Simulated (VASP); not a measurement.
**PW with PBEsol: from relaxation to properties**

Aim: relax PW with PBEsol, compute its properties on that cell and hold them against experiment. The steps: full relaxation (PBEsol), second relaxation, density, ELF and potential (PBEsol), bands along the symmetry lines (PBEsol), total and projected DOS (PBEsol) and optical spectrum (PBEsol). The start is a cell from a database of measured crystal structures.

Method: PBEsol; plane waves and PAW (P, W), in VASP 6.6.1.

The experiments to compare with:

For WP, MnP-type orthorhombic (crystals grown by chemical vapour transport, 300 K), “Dimensionality of the superconductivity in the transition metal pnictide WP” (2020, arxiv:2009.07849) gives, by powder X-ray diffraction, Rietveld refinement: lattice constant a (a, Pnma setting) 0.57222 ± 6e-05 nm; lattice constant b (b, Pnma setting) 0.32434 ± 9e-05 nm; lattice constant c (c, Pnma setting) 0.6211 ± 6e-05 nm.

Report form: the programs' logs are mostly left out.

### Step 1. The starting structure

Before any relaxation, the start is as follows. The structure is orthorhombic, space group Pnma (No. 62). Conventional cell: a = 5.717 Å, b = 3.238 Å, c = 6.219 Å, α = 90.00°, β = 90.00°, γ = 90.00°. Nearest to P lie 5 W at 2.36 to 2.51 Å. W has 5 P at 2.36 to 2.51 Å nearest. Farther neighbours are not listed.

Coordinates:

```xyz
8
Lattice="5.7170 0.0000 0.0000 0.0000 3.2380 0.0000 0.0000 0.0000 6.2190" Properties=species:S:1:pos:R:3 pbc="T T T"
P     4.5736    2.4285    3.8558
P     1.1434    0.8095    2.3632
P     4.0019    0.8095    0.7463
P     1.7151    2.4285    5.4727
W     0.0000    2.4285    1.0883
W     0.0000    0.8095    5.1307
W     2.8585    0.8095    4.1978
W     2.8585    2.4285    2.0212
```

### Step 2. Full relaxation (PBEsol)

Properties are meant for the cell that this level of theory prefers, so cell and atoms are relaxed first (ISIF = 3) until forces and stress are small; EDIFFG sets the threshold. PBEsol restores the gradient expansion of exchange and is tuned for the cells of solids.

Input file INCAR:

```
SYSTEM = PW
PREC = Accurate
ENCUT = 400
EDIFF = 1E-06
NELM = 100
ISMEAR = 0
SIGMA = 0.05
LREAL = .FALSE.
ALGO = Normal
GGA = PS
NBANDS = 30
LASPH = .TRUE.
LORBIT = 11
LWAVE = .FALSE.
LCHARG = .FALSE.
KPAR = 4
IBRION = 2
NSW = 60
ISIF = 3
EDIFFG = -0.01
```

Input file POSCAR:

```
PW
1.0
    5.7170000000      0.0000000000      0.0000000000
    0.0000000000      3.2380000000      0.0000000000
    0.0000000000      0.0000000000      6.2190000000
P W
4 4
Direct
    0.8000000000      0.7500000000      0.6200000000
    0.2000000000      0.2500000000      0.3800000000
    0.7000000000      0.2500000000      0.1200000000
    0.3000000000      0.7500000000      0.8800000000
    0.0000000000      0.7500000000      0.1750000000
    0.0000000000      0.2500000000      0.8250000000
    0.5000000000      0.2500000000      0.6750000000
    0.5000000000      0.7500000000      0.3250000000
```

Input file KPOINTS:

```
Automatic mesh
0
Gamma
5 8 5
0 0 0
```

Potentials, in the order of the species: P and W (PBE family, release 64).

On the command line:

```sh
$ mpirun -np 4 vasp_std
```

Elapsed: 2.8 min, on 4 MPI ranks of Intel Xeon 6975P-C (Granite Rapids), shared host; peak memory 0.98 GiB.

The PAW data sets were made with PBE, which is usual practice but a small mismatch for other functionals. The data set W keeps the semicore shell frozen, which is cheaper and a little less accurate. The run keeps the 8 symmetry operations of its start, so it cannot find a distortion of lower symmetry.

The steps of the relaxation:

```csv
step,energy less that of the first step (eV),largest force (eV/Å),pressure (GPa),volume (Å³)
1,0.0000,2.9698,15.80,115.12
2,0.7110,0.9421,-28.88,140.38
3,-0.8080,1.8132,-8.31,124.88
4,-1.6663,1.1428,-4.13,120.96
5,-1.7781,1.6747,-0.58,119.05
6,-2.2878,0.9548,1.15,115.41
7,-2.2878,0.9550,1.15,115.41
8,-2.4344,0.3815,-4.50,116.77
9,-2.4348,0.3936,-4.21,116.69
10,-2.4626,0.4768,5.31,112.11
11,-2.4940,0.4368,1.12,113.98
12,-2.5382,0.1855,0.48,113.99
13,-2.5485,0.1577,0.06,113.99
14,-2.5579,0.0262,-0.42,114.07
15,-2.5579,0.0267,-0.43,114.07
16,-2.5572,0.0254,0.90,113.51
17,-2.5582,0.0242,0.05,113.87
18,-2.5582,0.0243,0.04,113.87
19,-2.5583,0.0111,0.02,113.87
20,-2.5583,0.0056,0.01,113.87
```

```csv
"conventional cell, symmetrised",before,after,change
a (Å),5.717,5.682,-0.6 %
b (Å),3.238,3.220,-0.6 %
c (Å),6.219,6.224,+0.1 %
volume (Å³/atom),14.39,14.23,-1.1 %
```

The atoms that moved most (Å, as changes of fractional coordinates times the final cell):

```csv
atom,dx,dy,dz,length
P2,-0.109,0.000,0.345,0.362
P3,-0.109,0.000,-0.345,0.362
P4,0.109,0.000,0.345,0.362
P1,0.109,0.000,-0.345,0.362
W8,-0.074,0.000,-0.081,0.109
W6,0.074,0.000,-0.081,0.109
W5,-0.074,0.000,0.081,0.109
W7,0.074,0.000,0.081,0.109
```

The relaxed structure:

```xyz
8
Lattice="5.6825 0.0000 0.0000 0.0000 3.2196 0.0000 0.0000 0.0000 6.2242" Properties=species:S:1:pos:R:3 pbc="T T T"
P     4.6551    2.4147    3.5140
P     1.0274    0.8049    2.7102
P     3.8686    0.8049    0.4019
P     1.8138    2.4147    5.8223
W    -0.0741    2.4147    1.1698
W     0.0741    0.8049    5.0544
W     2.9153    0.8049    4.2820
W     2.7671    2.4147    1.9423
```

This step gave:

```yaml
electrons: 44
bands: 30
irreducible_k_points: 45
symmetry_operations: 8
free_energy_toten: -82.2494 eV
energy_at_zero_smearing: -82.2473 eV
fermi_energy: 9.531 eV
pressure: 0.005495 GPa
metallic: yes
scf_cycles_over_all_ionic_steps: 131
```

It ends with a largest force of 0.006 eV/Å and a pressure of 0.01 GPa. The volume lies -1.1 % from that of the database's start, which holds the thermal and zero-point expansion of its experiment.

### Step 3. Second relaxation

The basis stayed that of the start cell while the cell moved. A rerun from the cell reached resets it; the error of the finite cutoff stays.

INCAR is that of step 2.

Input file POSCAR:

```
PW
1.0
    5.6824651859      0.0000000000      0.0000000000
    0.0000000000      3.2196163211      0.0000000000
    0.0000000000      0.0000000000      6.2242241985
P W
4 4
Direct
    0.8191959534      0.7500000000      0.5645695826
    0.1808040466      0.2500000000      0.4354304174
    0.6808040466      0.2500000000      0.0645695826
    0.3191959534      0.7500000000      0.9354304174
    0.9869603303      0.7500000000      0.1879494890
    0.0130396697      0.2500000000      0.8120505110
    0.5130396697      0.2500000000      0.6879494890
    0.4869603303      0.7500000000      0.3120505110
```

KPOINTS is that of step 2.

On the command line:

```sh
$ mpirun -np 4 vasp_std
```

The job ended after 19 s (4 MPI ranks; peak memory 0.9 GiB).

Little changed from the start: no atom moved by 0.005 Å and no cell edge by 0.1 %.

Numbers from this step:

- free energy (TOTEN): -82.2490 eV
- energy at zero smearing: -82.2469 eV
- pressure: 0.002883 GPa
- SCF cycles over all ionic steps: 14

It ends with a largest force of 0.005 eV/Å and a pressure of 0.00 GPa. The volume moved by under 0.01 %: the run met its threshold at the first step.

### Step 4. Density, ELF and potential (PBEsol)

A single point on the relaxed cell gives a clean self-consistent state, with density, ELF and potential written out.

Edit INCAR of step 3 so:

```diff
@@ -14,7 +14,5 @@
 LWAVE = .FALSE.
-LCHARG = .FALSE.
-KPAR = 4
-IBRION = 2
-NSW = 60
-ISIF = 3
-EDIFFG = -0.01
+LCHARG = .TRUE.
+ISIF = 2
+LELF = .TRUE.
+LVHAR = .TRUE.
```

POSCAR is that of step 3.

KPOINTS is that of step 3.

On the command line:

```sh
$ mpirun -np 4 vasp_std
```

Elapsed: 17 s, on 4 MPI ranks; peak memory 0.63 GiB.

Numbers from this step:

| Item | Value |
| --- | --- |
| SCF cycles | 14 |
| bands | 32 |
| pressure | 0.002625 GPa |

Valence electrons inside each PAW sphere by angular momentum. Sphere charges, by row:

```
atom  s (e)  p (e)  d (e)  tot (e)
  P1  0.999  1.492      0    2.491
  P2  0.999  1.492      0    2.491
  P3  0.999  1.492      0    2.491
  P4  0.999  1.492      0    2.491
  W5  0.575  0.706  4.418      5.7
  W6  0.575  0.706  4.418      5.7
  W7  0.575  0.706  4.418      5.7
  W8  0.575  0.706  4.418      5.7
```

ELF in the ac plane at fractional y = 0.250, with atoms of P and W within 0.2 Å of it. It is the smooth field of the valence electrons, not physical close to the nuclei.

Values, 17 rows by 16 columns, each cell a mean:
```
0.19 0.22 0.20 0.21 0.23 0.20 0.19 0.30 0.59 0.81 0.84 0.80 0.76 0.59 0.29 0.16
0.03 0.06 0.12 0.20 0.31 0.32 0.27 0.28 0.43 0.64 0.77 0.78 0.65 0.37 0.14 0.04
0.00 0.01 0.09 0.23 0.36 0.35 0.24 0.21 0.24 0.29 0.39 0.51 0.47 0.28 0.10 0.00
0.00 0.01 0.10 0.25 0.39 0.31 0.17 0.08 0.05 0.06 0.15 0.31 0.40 0.28 0.11 0.01
0.05 0.07 0.15 0.31 0.41 0.28 0.10 0.01 0.00 0.01 0.09 0.26 0.39 0.31 0.17 0.08
0.24 0.31 0.41 0.52 0.49 0.27 0.09 0.01 0.00 0.01 0.09 0.23 0.36 0.35 0.25 0.21
0.44 0.65 0.77 0.78 0.67 0.37 0.14 0.04 0.04 0.06 0.12 0.21 0.31 0.32 0.27 0.27
0.60 0.81 0.83 0.79 0.76 0.60 0.29 0.17 0.20 0.23 0.20 0.21 0.22 0.20 0.19 0.28
0.60 0.69 0.52 0.43 0.64 0.73 0.52 0.33 0.33 0.35 0.30 0.20 0.12 0.08 0.10 0.25
0.62 0.62 0.32 0.21 0.53 0.73 0.60 0.43 0.41 0.40 0.30 0.15 0.07 0.05 0.08 0.28
0.70 0.77 0.60 0.46 0.60 0.68 0.54 0.41 0.39 0.35 0.23 0.12 0.07 0.07 0.13 0.37
0.66 0.77 0.72 0.62 0.59 0.54 0.44 0.40 0.41 0.39 0.30 0.20 0.15 0.16 0.23 0.41
0.53 0.58 0.55 0.45 0.37 0.33 0.33 0.41 0.53 0.59 0.56 0.46 0.38 0.34 0.33 0.41
0.41 0.38 0.29 0.20 0.15 0.15 0.23 0.42 0.65 0.77 0.73 0.61 0.59 0.55 0.44 0.40
0.39 0.35 0.23 0.12 0.07 0.06 0.13 0.38 0.68 0.76 0.60 0.44 0.60 0.68 0.55 0.41
0.41 0.40 0.30 0.16 0.07 0.05 0.08 0.29 0.60 0.63 0.32 0.21 0.53 0.72 0.60 0.43
0.33 0.35 0.29 0.21 0.13 0.08 0.10 0.27 0.59 0.70 0.53 0.44 0.64 0.72 0.53 0.33
```
Columns run along a (5.7 Å), rows up along c (6.2 Å). Atoms in or near the plane, at fractional coordinates: P at (0.18, 0.44), P at (0.68, 0.06), W at (0.01, 0.81), W at (0.51, 0.69).

Electrostatic potential energy in the ac plane at fractional y = 0.250, with atoms of P and W within 0.2 Å of it. With pseudopotentials it is smooth inside the atoms' cores, unlike the true potential.

Values in eV, 17 rows by 16 columns, each cell a mean:
```
-15 -13  -7  -2   1   1   1   0  -3 -12 -31 -35 -19  -8  -9 -13
-27 -23 -16  -6  -1   0  -1  -3  -4  -6  -6  -6  -5  -8 -16 -24
-33 -29 -20  -9  -2  -2  -7 -12 -14 -12  -7  -3  -3 -10 -21 -30
-32 -29 -20  -9  -3  -6 -15 -22 -25 -22 -15  -6  -3  -9 -20 -29
-25 -22 -14  -6  -3  -9 -21 -29 -32 -29 -20  -9  -3  -6 -15 -22
-14 -12  -7  -3  -2 -10 -21 -29 -33 -30 -20  -9  -2  -2  -6 -11
 -4  -6  -7  -6  -5  -8 -16 -23 -26 -23 -15  -6  -1   0  -1  -3
 -3 -14 -33 -37 -20  -8  -9 -13 -15 -12  -7  -1   1   1   1   0
 -8 -42 -74 -77 -57 -14  -4  -3  -4  -2   0   2   2   2   2   0
-10 -52 -78 -79 -67 -18  -3   0   0   1   2   3   3   3   2   0
 -6 -31 -63 -69 -45 -10  -2   0   0   1   2   3   3   3   2   1
 -2  -8 -20 -22 -12  -3   0   0   0   0   1   2   2   2   2   1
  0  -1  -2  -2  -1   1   1   0   0  -1  -3  -3  -1   1   1   0
  0   0   1   2   2   2   2   1  -2  -8 -21 -24 -12  -4  -1   0
  0   1   2   3   3   3   2   0  -6 -31 -65 -69 -45 -12  -2   0
  0   1   2   3   3   3   2   0 -10 -50 -79 -79 -65 -20  -3   0
 -4  -2   0   1   2   2   2   0  -8 -40 -75 -77 -54 -16  -4  -3
```
Columns run along a (5.7 Å; values clipped at the 3rd and 97th percentile), rows up along c (6.2 Å). Atoms in or near the plane, at fractional coordinates: P at (0.18, 0.44), P at (0.68, 0.06), W at (0.01, 0.81), W at (0.51, 0.69).

Valence density in the ac plane at fractional y = 0.250, with atoms of P and W within 0.2 Å of it. It is the smooth field of the valence electrons, not physical close to the nuclei.

Ten even steps from '_' (-0.08 e/Å³) to '@' (0.82 e/Å³), each cell a mean:
```
**++==----::::--++##@@@@%%**++++
%%##++==------==++**##****++**##
@@%%**++======++****++====++##%%
@@%%**++====++##%%**++====++**%%
%%**++====++**%%@@%%**++====++##
****++====++##%%@@%%**========++
++**##****++**######++==------==
++##@@@@%%**++++**++==----::::--
++%%++==%%%%++====----::::::::--
++##::__##%%++==----::::....::--
++%%##++####==------::::....::--
==**####**==----------::::::::--
========--------========--------
------::::::::--==**####**++==--
----::::....::--++%%##++####==--
----::::....::--++##::__##%%++==
==----::::::::--++%%++==%%%%++==
```
Columns run along a (5.7 Å), rows up along c (6.2 Å). Atoms in or near the plane, at fractional coordinates: P at (0.18, 0.44), P at (0.68, 0.06), W at (0.01, 0.81), W at (0.51, 0.69).

In this run the pressure is 0.00 GPa, small enough to go on.

### Step 5. Bands along the symmetry lines (PBEsol)

The mesh alone shows little of the dispersion and can miss band extrema, so KPOINTS_OPT adds a path through the symmetry points after the self-consistent cycle.

Input file INCAR:

```
SYSTEM = PW
PREC = Accurate
ENCUT = 400
EDIFF = 1E-06
NELM = 100
ISMEAR = 0
SIGMA = 0.05
LREAL = .FALSE.
ALGO = Normal
GGA = PS
NBANDS = 42
LASPH = .TRUE.
LORBIT = 11
LWAVE = .FALSE.
LCHARG = .FALSE.
KPAR = 4
```

POSCAR is that of step 4.

KPOINTS is that of step 4.

Input file KPOINTS_OPT:

```
Line mode
12
Line-mode
Reciprocal
  0.00000000   0.00000000   0.00000000 GAMMA
  0.00000000  -0.50000000   0.00000000 X

  0.00000000  -0.50000000   0.00000000 X
 -0.50000000  -0.50000000   0.00000000 S

 -0.50000000  -0.50000000   0.00000000 S
 -0.50000000   0.00000000   0.00000000 Y

 -0.50000000   0.00000000   0.00000000 Y
  0.00000000   0.00000000   0.00000000 GAMMA

  0.00000000   0.00000000   0.00000000 GAMMA
  0.00000000   0.00000000  -0.50000000 Z

  0.00000000   0.00000000  -0.50000000 Z
  0.00000000  -0.50000000  -0.50000000 U

  0.00000000  -0.50000000  -0.50000000 U
 -0.50000000  -0.50000000  -0.50000000 R

 -0.50000000  -0.50000000  -0.50000000 R
 -0.50000000   0.00000000  -0.50000000 T

 -0.50000000   0.00000000  -0.50000000 T
  0.00000000   0.00000000  -0.50000000 Z

 -0.50000000   0.00000000   0.00000000 Y
 -0.50000000   0.00000000  -0.50000000 T

  0.00000000  -0.50000000  -0.50000000 U
  0.00000000  -0.50000000   0.00000000 X

 -0.50000000  -0.50000000   0.00000000 S
 -0.50000000  -0.50000000  -0.50000000 R
```

On the command line:

```sh
$ mpirun -np 4 vasp_std
```

Wall time 59 s (4 MPI ranks); peak memory 1.2 GiB.

Spin-orbit coupling is off here; with elements this heavy it splits and shifts levels by tenths of an eV or more.

Numbers from this step:

```
bands    : 42
pressure : 0.001727 GPa
```

Electronic bands along the path, in eV, zero at the Fermi level; # counts the bands kept:

| point | #15 | #16 | #17 | #18 | #19 | #20 | #21 | #22 |
| --- | --- | --- | --- | --- | --- | --- | --- | --- |
| Γ | -1.09 | -0.94 | -0.93 | -0.72 | -0.47 | 0.53 | 0.95 | 1.17 |
| 0.45 of the way | -1.56 | -1.36 | -1.27 | -0.41 | -0.16 | 0.51 | 0.75 | 1.48 |
| X | -2.57 | -2.57 | -0.36 | -0.36 | -0.03 | -0.03 | 2.17 | 2.17 |
| 0.55 of the way | -2.47 | -2.47 | 0.24 | 0.24 | 0.62 | 0.62 | 2.26 | 2.26 |
| S | -2.59 | -2.59 | 0.99 | 0.99 | 0.99 | 0.99 | 2.42 | 2.42 |
| 0.45 of the way | -2.02 | -2.02 | -0.29 | -0.29 | 0.68 | 0.68 | 1.77 | 1.77 |
| Y | -1.35 | -1.35 | -0.51 | -0.51 | 0.59 | 0.59 | 1.39 | 1.39 |
| 0.45 of the way | -1.33 | -1.19 | -1.05 | -0.04 | -0.04 | 0.65 | 1.08 | 1.18 |
| Γ | -1.09 | -0.94 | -0.93 | -0.72 | -0.47 | 0.53 | 0.95 | 1.17 |
| 0.45 of the way | -1.83 | -1.47 | -1.03 | -0.57 | -0.22 | 0.21 | 0.62 | 1.49 |
| Z | -1.82 | -1.82 | -1.44 | -1.44 | 0.10 | 0.10 | 1.01 | 1.01 |
| 0.55 of the way | -1.33 | -1.33 | -0.97 | -0.97 | 0.69 | 0.69 | 1.25 | 1.25 |
| U | -1.85 | -1.85 | -0.54 | -0.54 | 0.57 | 0.57 | 2.29 | 2.29 |
| 0.55 of the way | -1.90 | -1.90 | -0.11 | -0.11 | 0.44 | 0.44 | 2.27 | 2.27 |
| R | -2.15 | -2.15 | 0.37 | 0.37 | 0.37 | 0.37 | 2.23 | 2.23 |
| 0.55 of the way | -1.89 | -1.89 | -1.14 | -1.14 | 0.57 | 0.57 | 1.14 | 1.14 |
| T | -1.60 | -1.60 | -0.79 | -0.79 | 0.40 | 0.40 | 0.79 | 0.79 |
| 0.55 of the way | -1.68 | -1.68 | -1.25 | -1.25 | 0.33 | 0.33 | 0.89 | 0.89 |
| Z | -1.82 | -1.82 | -1.44 | -1.44 | 0.10 | 0.10 | 1.01 | 1.01 |
| jump to Y | -1.35 | -1.35 | -0.51 | -0.51 | 0.59 | 0.59 | 1.39 | 1.39 |
| 0.45 of the way | -1.46 | -1.46 | -0.64 | -0.64 | 0.75 | 0.75 | 0.96 | 0.96 |
| T | -1.60 | -1.60 | -0.79 | -0.79 | 0.40 | 0.40 | 0.79 | 0.79 |
| jump to U | -1.85 | -1.85 | -0.54 | -0.54 | 0.57 | 0.57 | 2.29 | 2.29 |
| 0.45 of the way | -1.97 | -1.97 | -0.67 | -0.67 | 0.41 | 0.41 | 2.21 | 2.21 |
| X | -2.57 | -2.57 | -0.36 | -0.36 | -0.03 | -0.03 | 2.17 | 2.17 |
| jump to S | -2.59 | -2.59 | 0.99 | 0.99 | 0.99 | 0.99 | 2.42 | 2.42 |

Of the projections kept (P, W), the largest for each band there; the rest of the weight can lie on other orbitals:

```
point     #15     #16     #17     #18     #19     #20     #21     #22
    Γ  W 0.98  W 0.80  W 0.68  W 0.96  W 0.73  W 0.88  P 0.57  W 0.85
    X  W 0.87  W 0.87  W 0.97  W 0.97  W 0.94  W 0.94  W 0.97  W 0.97
    S  W 0.89  W 0.89  W 0.97  W 0.97  W 0.97  W 0.97  W 0.97  W 0.96
    Y  W 0.96  W 0.96  W 0.97  W 0.97  W 0.62  W 0.62  W 0.93  W 0.93
    Γ  W 0.98  W 0.80  W 0.68  W 0.96  W 0.73  W 0.88  P 0.57  W 0.85
    Z  W 0.86  W 0.86  W 0.90  W 0.90  W 0.92  W 0.92  W 0.98  W 0.98
```

There is no gap at this level.

### Step 6. Total and projected DOS (PBEsol)

Here the states are counted by energy and projected on the atoms. The mesh is finer than in the run before.

Edit INCAR of step 5 so:

```diff
@@ -5,3 +5,3 @@
 NELM = 100
-ISMEAR = 0
+ISMEAR = -5
 SIGMA = 0.05
@@ -16 +16,2 @@
 KPAR = 4
+NEDOS = 2001
```

POSCAR is that of step 5.

Input file KPOINTS:

```
Automatic mesh
0
Gamma
7 12 7
0 0 0
```

On the command line:

```sh
$ mpirun -np 4 vasp_std
```

It took 48 s on 4 MPI ranks; peak memory 1.5 GiB.

With tetrahedra the forces and stress of a metal are not exact derivatives of the energy.

This step gave:

```
irreducible k-points   : 112
free energy (TOTEN)    : -82.2571 eV
Fermi energy           : 9.550 eV
pressure               : -0.002928 GPa
DOS at the Fermi level : 3.415 states/eV/cell
```

[end of part 1 of 2]

[Lines on the potential files, build, host, timing and source positions are cut from VASP's logs without a mark.]

[Logs are printed without paths, hosts, clocks, repeated set-up lines and the standing remarks that a program may print on its own settings, such as how far it seeks lower states.]

[Hosts, paths, dates, database ids (printed as entryN), source tags and the programs' standing remarks are cut or masked in the printed files.]

[A measured line is paired with the nearest computed mode of its activity, which favours agreement.]

[In band tables of VASP the shares of atoms and orbitals are scaled to a sum of 1 inside the atoms' spheres.]
